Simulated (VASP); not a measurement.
# Settings for Mg: spin susceptibility from a Zeeman field

Mg, P6_3/mmc (no. 194), 2 atoms in the cell. PBE, Zeeman field on the spins; PAW potentials Mg (PBE set). VASP 6.6.1.

Wanted: spin response within 6 %; stoner enhancement within 4 %.

POSCAR:
```
Mg
1.0
    3.2093000000      0.0000000000      0.0000000000
   -1.6046500000      2.7793353284      0.0000000000
    0.0000000000      0.0000000000      5.2103000000
Mg
2
Direct
    0.6666666667      0.3333333333      0.7500000000
    0.3333333333      0.6666666667      0.2500000000
```

The series start from Electronic algorithm: Normal; Cutoff (eV): 430; Field BEXT (eV): 0.01; SCF threshold (eV): 1e-7; Smearing: MP 0.1; k-point spacing (1/Å): 0.13. Each series keeps the choices made before it, and each single choice may use up half of a tolerance. Times cover all steps of a run.

## Electronic algorithm

| Electronic algorithm | Spin response (muB per atom per eV) | Stoner enhancement | Time (s) |
|---|---|---|---|
| Normal | 0.611 | 1.4 | 115 |
| Fast | 0.6115 | 1.401 | 107 |

## Cutoff (eV)

| Cutoff (eV) | Spin response (muB per atom per eV) | Stoner enhancement | Time (s) |
|---|---|---|---|
| 300 | 0.611 | 1.4 | 83 |
| 360 | 0.611 | 1.4 | 93 |
| 430 | 0.611 | 1.4 | 115 |
| 520 | 0.6115 | 1.401 | 124 |
| 600 (reference) | 0.6115 | 1.401 | 200 |

## Field BEXT (eV)

| Field BEXT (eV) | Spin response (muB per atom per eV) | Stoner enhancement | Time (s) |
|---|---|---|---|
| 0.05 | 0.626 | 1.422 | 90 |
| 0.02 | 0.613 | 1.403 | 90 |
| 0.01 | 0.611 | 1.4 | 83 |
| 0.005 (reference) | 0.611 | 1.398 | 88 |

## SCF threshold (eV)

| SCF threshold (eV) | Spin response (muB per atom per eV) | Stoner enhancement | Time (s) |
|---|---|---|---|
| 1e-5 | 0.6256 | 1.421 | 85 |
| 1e-6 | 0.6256 | 1.421 | 115 |
| 1e-7 | 0.626 | 1.422 | 90 |
| 1e-8 (reference) | 0.6257 | 1.422 | 134 |

## Smearing

| Smearing | Spin response (muB per atom per eV) | Stoner enhancement | Time (s) |
|---|---|---|---|
| MP 0.2 | 0.6639 | 1.428 | 103 |
| MP 0.1 | 0.6256 | 1.421 | 85 |
| Fermi-Dirac 0.026 | 0.6108 | 1.403 | 96 |
| tetrahedron (reference) | 0.4915 | 1.331 | 101 |

These runs use the 18 × 18 × 10 mesh.

## k-point spacing (1/Å)

| k-point spacing (1/Å) | Spin response (muB per atom per eV) | Stoner enhancement | Time (s) |
|---|---|---|---|
| 0.25 | 0.5035 | 1.328 | 32 |
| 0.18 | 0.6009 | 1.386 | 47 |
| 0.13 | 0.4915 | 1.331 | 101 |
| 0.1 | 0.5874 | 1.382 | 176 |
| 0.08 (reference) | 0.5742 | 1.386 | 358 |

## Question

The rows run from the loosest to the tightest (no order: electronic algorithm). For each series: choose the loosest value from which every tighter one stays within half of the tolerance; where there is no order, keep the first row unless others stay within half of the tolerance and take at least 30 % less time, and then take the fastest.

## Answer

- Electronic algorithm: Normal
- Cutoff (eV): 300
- Field BEXT (eV): 0.05
- SCF threshold (eV): 1e-5
- Smearing: tetrahedron, the last of the list; the one before it is off by more than half of the tolerance
- k-point spacing (1/Å): 0.1

## All choices together

| Input | Spin response (muB per atom per eV) | Stoner enhancement | Time (s) |
|---|---|---|---|
| mesh and threshold of an ordinary ground state (naive) | 0.3 | 1.165 | 12 |
| chosen settings | 0.5874 | 1.382 | 176 |
| reference settings throughout | 0.563 | 1.37 | 1044 |

The tolerance is met.

## The input

INCAR.step1:
```
PREC = Accurate
ENCUT = 300
EDIFF = 1E-5
NELM = 200
ALGO = Normal
ISMEAR = -5
SIGMA = 0.1
LREAL = F
LASPH = T
LMAXMIX = 4
LORBIT = 11
LWAVE = F
LCHARG = T
GGA = PE
ISPIN = 2
MAGMOM = 2*0
NBANDS = 10
```

INCAR.step2, as INCAR.step1 but for:
```
- LCHARG = T
+ LCHARG = F
+ BEXT = -0.05
+ ICHARG = 11
```

INCAR.step3, as INCAR.step2 but for:
```
- BEXT = -0.05
+ BEXT = 0.05
```

INCAR.step4, as INCAR.step3 but for:
```
- BEXT = 0.05
- ICHARG = 11
+ BEXT = -0.05
+ ICHARG = 1
```

INCAR.step5, as INCAR.step4 but for:
```
- BEXT = -0.05
+ BEXT = 0.05
```

KPOINTS:
```
Automatic mesh
0
Gamma
  23 23 13
  0 0 0
```

Commands (each step's output is kept before the next begins):
```
cat potpaw_PBE.64/Mg/POTCAR > POTCAR
cp INCAR.step1 INCAR
mpirun -np 4 vasp_std > vasp.out
cp INCAR.step2 INCAR
mpirun -np 4 vasp_std > vasp.out
cp INCAR.step3 INCAR
mpirun -np 4 vasp_std > vasp.out
cp INCAR.step4 INCAR
mpirun -np 4 vasp_std > vasp.out
cp INCAR.step5 INCAR
mpirun -np 4 vasp_std > vasp.out
```

Limits: Smearing was compared on the starting mesh, so part of its differences there is mesh error.

The chosen input took VASP 6.6.1 176 s on 4 cores (Intel Xeon Platinum 8259CL @ 2.50GHz (Skylake/Cascade Lake)), a shared host.
